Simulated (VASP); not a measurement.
# ScCu (Pm-3m) in VASP: notebook

One crystal, ScCu, is run at these levels: PBE; tasks: single point.

Program: VASP 6.6.1. These are calculated values, not measurements. Logs are shortened: lines on timing, memory, paths and dates and some standing lists are left out, and cuts for length are marked.

### 1 The cell of the first run

The structure is cubic, space group Pm-3m (No. 221). The conventional cell has a = 3.410 Å, b = 3.410 Å, c = 3.410 Å, α = 90.00°, β = 90.00°, γ = 90.00°. Around Sc (site symmetry m-3m) lie 8 Cu at 2.95 Å. Cu (site symmetry m-3m) has 8 Sc at 2.95 Å as nearest neighbours.

The cell comes from a database or a generator and needn't be the stable form of this composition.

### 2 Single point, PBE (Y replaced by Sc, lengths x 0.963, strained and moved within the space group)

The input, INCAR:

```
PREC = Accurate
ENCUT = 520
EDIFF = 1E-6
ISMEAR = 0
SIGMA = 0.1
LREAL = F
LASPH = T
NELM = 80
ALGO = Fast
ISIF = 2
LWAVE = F
LCHARG = F
GGA = PE
NBANDS = 18
```

The input, KPOINTS:

```
regular mesh
0
Gamma
  12 12 12
```

The input, POSCAR:

```
ScCu
1.0
    3.4095428301      0.0000000000      0.0000000000
    0.0000000000      3.4095428301      0.0000000000
    0.0000000000      0.0000000000      3.4095428301
Sc Cu
1 1
Direct
    0.0000000000      0.0000000000      0.0000000000
    0.5000000000      0.5000000000      0.5000000000
```

Potentials or basis: VASP PAW PBE potentials, release 64 (Sc_sv, Cu).

Command:

```bash
cat potpaw_PBE.64/Sc_sv/POTCAR potpaw_PBE.64/Cu/POTCAR > POTCAR
mpirun -np 1 vasp_std > vasp.out
```

OUTCAR:

```text
PREC = Accurate
   ENCUT = 520
   EDIFF = 1E-6
   ISMEAR = 0
   LREAL = F
   LASPH = T
   NELM = 80
   ISIF = 2
   GGA = PE

 ion  position               nearest neighbor table
   1  0.000  0.000  0.000-   2 2.95   2 2.95   2 2.95   2 2.95   2 2.95   2 2.95   2 2.95   2 2.95

   2  0.500  0.500  0.500-   1 2.95   1 2.95   1 2.95   1 2.95   1 2.95   1 2.95   1 2.95   1 2.95

  LATTYP: Found a simple cubic cell.
 ALAT       =     3.4095428301

  Lattice vectors:

 A1 = (   3.4095428301,   0.0000000000,   0.0000000000)
 A2 = (   0.0000000000,   3.4095428301,   0.0000000000)
 A3 = (   0.0000000000,   0.0000000000,   3.4095428301)

Analysis of symmetry for initial positions (statically):
=====================================================================
 Subroutine PRICEL returns:
 Original cell was already a primitive cell.

 Routine SETGRP: Setting up the symmetry group for a
 simple cubic supercell.

 Subroutine GETGRP returns: Found 48 space group operations
 (whereof 48 operations were pure point group operations)
 out of a pool of 48 trial point group operations.

The static configuration has the point symmetry O_h .

Analysis of symmetry for dynamics (positions and initial velocities):
=====================================================================
 Subroutine PRICEL returns:
 Original cell was already a primitive cell.

 Routine SETGRP: Setting up the symmetry group for a
 simple cubic supercell.

 Subroutine GETGRP returns: Found 48 space group operations
 (whereof 48 operations were pure point group operations)
 out of a pool of 48 trial point group operations.

The dynamic configuration has the point symmetry O_h .

 Subroutine INISYM returns: Found 48 space group operations
 (whereof 48 operations are pure point group operations),
 and found     1 'primitive' translations

----------------------------------------------------------------------------------------

                                     Primitive cell

  volume of cell :      39.6359

  direct lattice vectors                    reciprocal lattice vectors
     3.409542830  0.000000000  0.000000000     0.293294453  0.000000000  0.000000000
     0.000000000  3.409542830  0.000000000     0.000000000  0.293294453  0.000000000
     0.000000000  0.000000000  3.409542830     0.000000000  0.000000000  0.293294453

  length of vectors
     3.409542830  3.409542830  3.409542830     0.293294453  0.293294453  0.293294453

  position of ions in fractional coordinates (direct lattice)
     0.000000000  0.000000000  0.000000000
     0.500000000  0.500000000  0.500000000

  ion indices of the primitive-cell ions
   primitive index   ion index
                 1           1
                 2           2

----------------------------------------------------------------------------------------

 KPOINTS: regular mesh

Automatic generation of k-mesh.
 Grid dimensions read from file:
 generate k-points for:   12   12   12

 Generating k-lattice:

  Cartesian coordinates                     Fractional coordinates (reciprocal lattice)
     0.024441204  0.000000000  0.000000000     0.083333333  0.000000000  0.000000000
     0.000000000  0.024441204  0.000000000     0.000000000  0.083333333  0.000000000
     0.000000000  0.000000000  0.024441204     0.000000000  0.000000000  0.083333333

  Length of vectors
     0.024441204  0.024441204  0.024441204

  Shift w.r.t. Gamma in fractional coordinates (k-lattice)
     0.000000000  0.000000000  0.000000000

 Subroutine IBZKPT returns following result:
 ===========================================

 Found     84 irreducible k-points:

 Following reciprocal coordinates:
            Coordinates               Weight
  0.000000  0.000000  0.000000      1.000000
  0.083333  0.000000  0.000000      6.000000
  0.166667  0.000000  0.000000      6.000000
  0.250000  0.000000  0.000000      6.000000
  0.333333  0.000000  0.000000      6.000000
  0.416667  0.000000  0.000000      6.000000
[... 16 lines left out ...]
  0.333333  0.333333  0.000000     12.000000
  0.416667  0.333333  0.000000     24.000000
 [... further k-points ...]
   k-points           NKPTS =     84   k-points in BZ     NKDIM =     84   number of bands    NBANDS=     18
   number of dos      NEDOS =    301   number of ions     NIONS =      2
   total plane-waves  NPLWV =  21952
   dimension x,y,z NGX =    28 NGY =   28 NGZ =   28
   dimension x,y,z NGXF=    56 NGYF=   56 NGZF=   56
   ions per type =               1   1
   NGX,Y,Z   is equivalent  to a cutoff of  13.65, 13.65, 13.65 a.u.
   NGXF,Y,Z  is equivalent  to a cutoff of  27.31, 27.31, 27.31 a.u.
 SYSTEM =  unknown system
   PREC   = accura    normal or accurate (medium, high low for compatibility)
   ISTART =      0    job   : 0-new  1-cont  2-samecut
   ICHARG =      2    charge: 1-file 2-atom 10-const
   ISPIN  =      1    spin polarized calculation?
   LNONCOLLINEAR =      F non collinear calculations
   LSORBIT =      F    spin-orbit coupling
   LASPH  =      T    aspherical Exc in radial PAW
   ENCUT  =  520.0 eV  38.22 Ry    6.18 a.u.   6.34  6.34  6.34*2*pi/ulx,y,z
   NELM   =     80;   NELMIN=  2; NELMDL= -5     # of ELM steps
   EDIFF  = 0.1E-05   stopping-criterion for ELM
   LREAL  =      F    real-space projection
   EDIFFG = 0.1E-04   stopping-criterion for IOM
   NSW    =      0    number of steps for IOM
   IBRION =     -1    ionic relax: 0-MD 1-quasi-New 2-CG
   NFREE  =      0    steps in history (QN), initial steepest desc. (CG)
   ISIF   =      2    stress and relaxation
   ISYM   =      2    0-nonsym 1-usesym 2-fastsym
   POTIM  = 0.5000    time-step for ionic-motion
   TEBEG  =    0.0;   TEEND  =   0.0 temperature during run
   PSTRESS=    0.0 pullay stress
   NELECT =      22.0000    total number of electrons
   NUPDOWN=      -1.0000    fix difference up-down
   EMIN   =  10.00;   EMAX   =-10.00  energy-range for DOS
   EFERMI =   0.00;   METHOD = LEGACY
   ISMEAR =     0;   SIGMA  =   0.10  broadening in eV -4-tet -1-fermi 0-gaus
   EFERMI_NEDOS =   21; number of points for ismear=-14 and -15
   IALGO  =     68    algorithm
   IMIX   =      4    mixing-type and parameters
     AMIX     =   0.40;   BMIX     =  1.00
     AMIX_MAG =   1.60;   BMIX_MAG =  1.00
  volume/ion in A,a.u.               =      19.82       133.74
  Fermi-wavevector in a.u.,A,eV,Ry     =   1.345405  2.542446 24.628090  1.810114
  Thomas-Fermi vector in A             =   2.473320
   LORBIT       =      0    0 simple, 1 ext, 2 COOP (PROOUT), +10 PAW based schemes
   GGA     = PE    functional components
   LHFCALC =     F    Hartree Fock is set to
   AEXX    =    0.0000 exact exchange contribution
   IVDW    =     0    specifies the selected vdW correction
   LEPSILON=     F    determine dielectric tensor
   LRPA    =     F    only Hartree local field effects (RPA)
 non-spin polarized calculation
 RMM-DIIS sequential band-by-band and
 Gauss-broadening in eV      SIGMA  =   0.10
  energy-cutoff  :      520.00
  volume of cell :       39.64
 maximum number of plane-waves:      1081
 NGX is ok and might be reduce to    28
   NGX = 13   NGY = 13   NGZ = 13

 number of electron      21.9999992 magnetization

 Free energy of the ion-electron system (eV)
  ---------------------------------------------------
  ext. energy  EPLUGINS =         0.00000000
  ---------------------------------------------------
  free energy    TOTEN  =       -10.38477046 eV

  energy without entropy =      -10.37903668  energy(sigma->0) =      -10.38190357

 E-fermi :   4.4335     XC(G=0): -10.4622

 val. band max:        4.3953540907   @ k =   0.5000   0.5000   0.0833
 cond. band min:       4.4539581175   @ k =   0.2500   0.0000   0.0000
 fundamental gap:      0.0586040268
 Fermi energy:         4.4334923627

 k-point     1 :       0.0000    0.0000    0.0000
  band No.  band energies     occupation
      1     -45.6460      2.00000
      2     -24.1757      2.00000
      3     -24.1757      2.00000
      4     -24.1757      2.00000
      5      -2.0808      2.00000
      6       1.1074      2.00000
[... 10 lines left out ...]
     17      10.5595      0.00000
     18      10.5595      0.00000

 k-point     2 :       0.0833    0.0000    0.0000
  band No.  band energies     occupation
      1     -45.6452      2.00000
      2     -24.1851      2.00000
      3     -24.1749      2.00000
      4     -24.1749      2.00000
      5      -1.9801      2.00000
      6       1.1271      2.00000
[... 10 lines left out ...]
     17      10.8060      0.00000
     18      10.8060      0.00000

 k-point     3 :       0.1667    0.0000    0.0000
  band No.  band energies     occupation
      1     -45.6431      2.00000
      2     -24.2106      2.00000
      3     -24.1728      2.00000
      4     -24.1728      2.00000
      5      -1.6831      2.00000
      6       1.1817      2.00000
[... 10 lines left out ...]
     17      11.4461      0.00000
     18      11.4461      0.00000

 k-point     4 :       0.2500    0.0000    0.0000
  band No.  band energies     occupation
      1     -45.6403      2.00000
      2     -24.2454      2.00000
      3     -24.1699      2.00000
      4     -24.1699      2.00000
      5      -1.2055      2.00000
      6       1.2587      2.00000
[... 375 lines left out ...]
      4     -24.1581      2.00000
      5       0.7472      2.00000
      6       1.1289      2.00000
[... 10 lines left out ...]
     17      11.3301      0.00000
     18      12.3711      0.00000

 k-point    23 :       0.3333    0.3333    0.0000
  band No.  band energies     occupation
      1     -45.6291      2.00000
      2     -24.2686      2.00000
      3     -24.2656      2.00000
      4     -24.1581      2.00000
      5       0.4107      2.00000
      6       1.1877      2.00000
[... 10 lines left out ...]
     17       9.9571      0.00000
     18      12.8333      0.00000

 k-point    24 :       0.4167    0.3333    0.0000
  band No.  band energies     occupation
      1     -45.6271      2.00000
      2     -24.2913      2.00000
      3     -24.2639      2.00000
      4     -24.1559      2.00000
      5       0.6816      2.00000
      6       1.0998      2.00000
[... 10 lines left out ...]
     17      10.2009      0.00000
     18      11.8366      0.00000

 [... further k-points ...]
[... 5 lines left out ...]
  --------------------------------------------------------------------------------------
  -------------------------------------------------------------------------------------
  Total       -2.1000310     -2.1000310     -2.1000310      0.0000000      0.0000000      0.0000000
  in kB      -84.8882994    -84.8882994    -84.8882994      0.0000000      0.0000000      0.0000000
  external PRESSURE =     -84.8882994 kB  Pullay stress =       0.0000000 kB

 VOLUME and BASIS-vectors are now :
 -----------------------------------------------------------------------------
  energy-cutoff  :      520.00
  volume of cell :       39.64
      direct lattice vectors                 reciprocal lattice vectors
     3.409542830  0.000000000  0.000000000     0.293294453  0.000000000  0.000000000
     0.000000000  3.409542830  0.000000000     0.000000000  0.293294453  0.000000000
     0.000000000  0.000000000  3.409542830     0.000000000  0.000000000  0.293294453

 POSITION                                       TOTAL-FORCE (eV/Angst)
 -----------------------------------------------------------------------------------
      0.00000      0.00000      0.00000         0.000000      0.000000      0.000000
      1.70477      1.70477      1.70477         0.000000      0.000000      0.000000
 -----------------------------------------------------------------------------------
    total drift:                                0.000000      0.000000      0.000000

  FREE ENERGIE OF THE ION-ELECTRON SYSTEM (eV)
  ---------------------------------------------------
  free  energy   TOTEN  =       -10.3847704564 eV

  energy  without entropy=      -10.3790366761  energy(sigma->0) =      -10.38190357
```

Run time: 29 s. Hardware: 1 thread of Intel Xeon 6975P-C (Granite Rapids), shared host; peak memory 0.19 GiB.

What came out:

```yaml
Free_energy: -10.3848 eV
Pressure: -8.5 GPa
Band_gap_on_the_k_mesh: none (metal or under the smearing width)
```

Levels at points of the mesh, in eV from the Fermi level:
```tsv
k point	band 8	band 9	band 10	band 11	band 12	band 13	band 14	band 15
(0.00, 0.00, 0.00)	-2.68	-2.68	-2.68	0.46	0.46	2.65	2.65	2.65
(0.50, 0.00, 0.00)	-2.77	-2.77	-2.60	-1.99	0.33	1.24	1.24	2.59
(0.50, 0.50, 0.00)	-2.93	-2.41	-1.67	0.10	0.10	0.71	2.11	2.11
(0.50, 0.50, 0.50)	-2.40	-2.40	-1.13	-1.13	-1.13	2.59	3.26	3.26
```

(Part 1 of 2 ends here.)
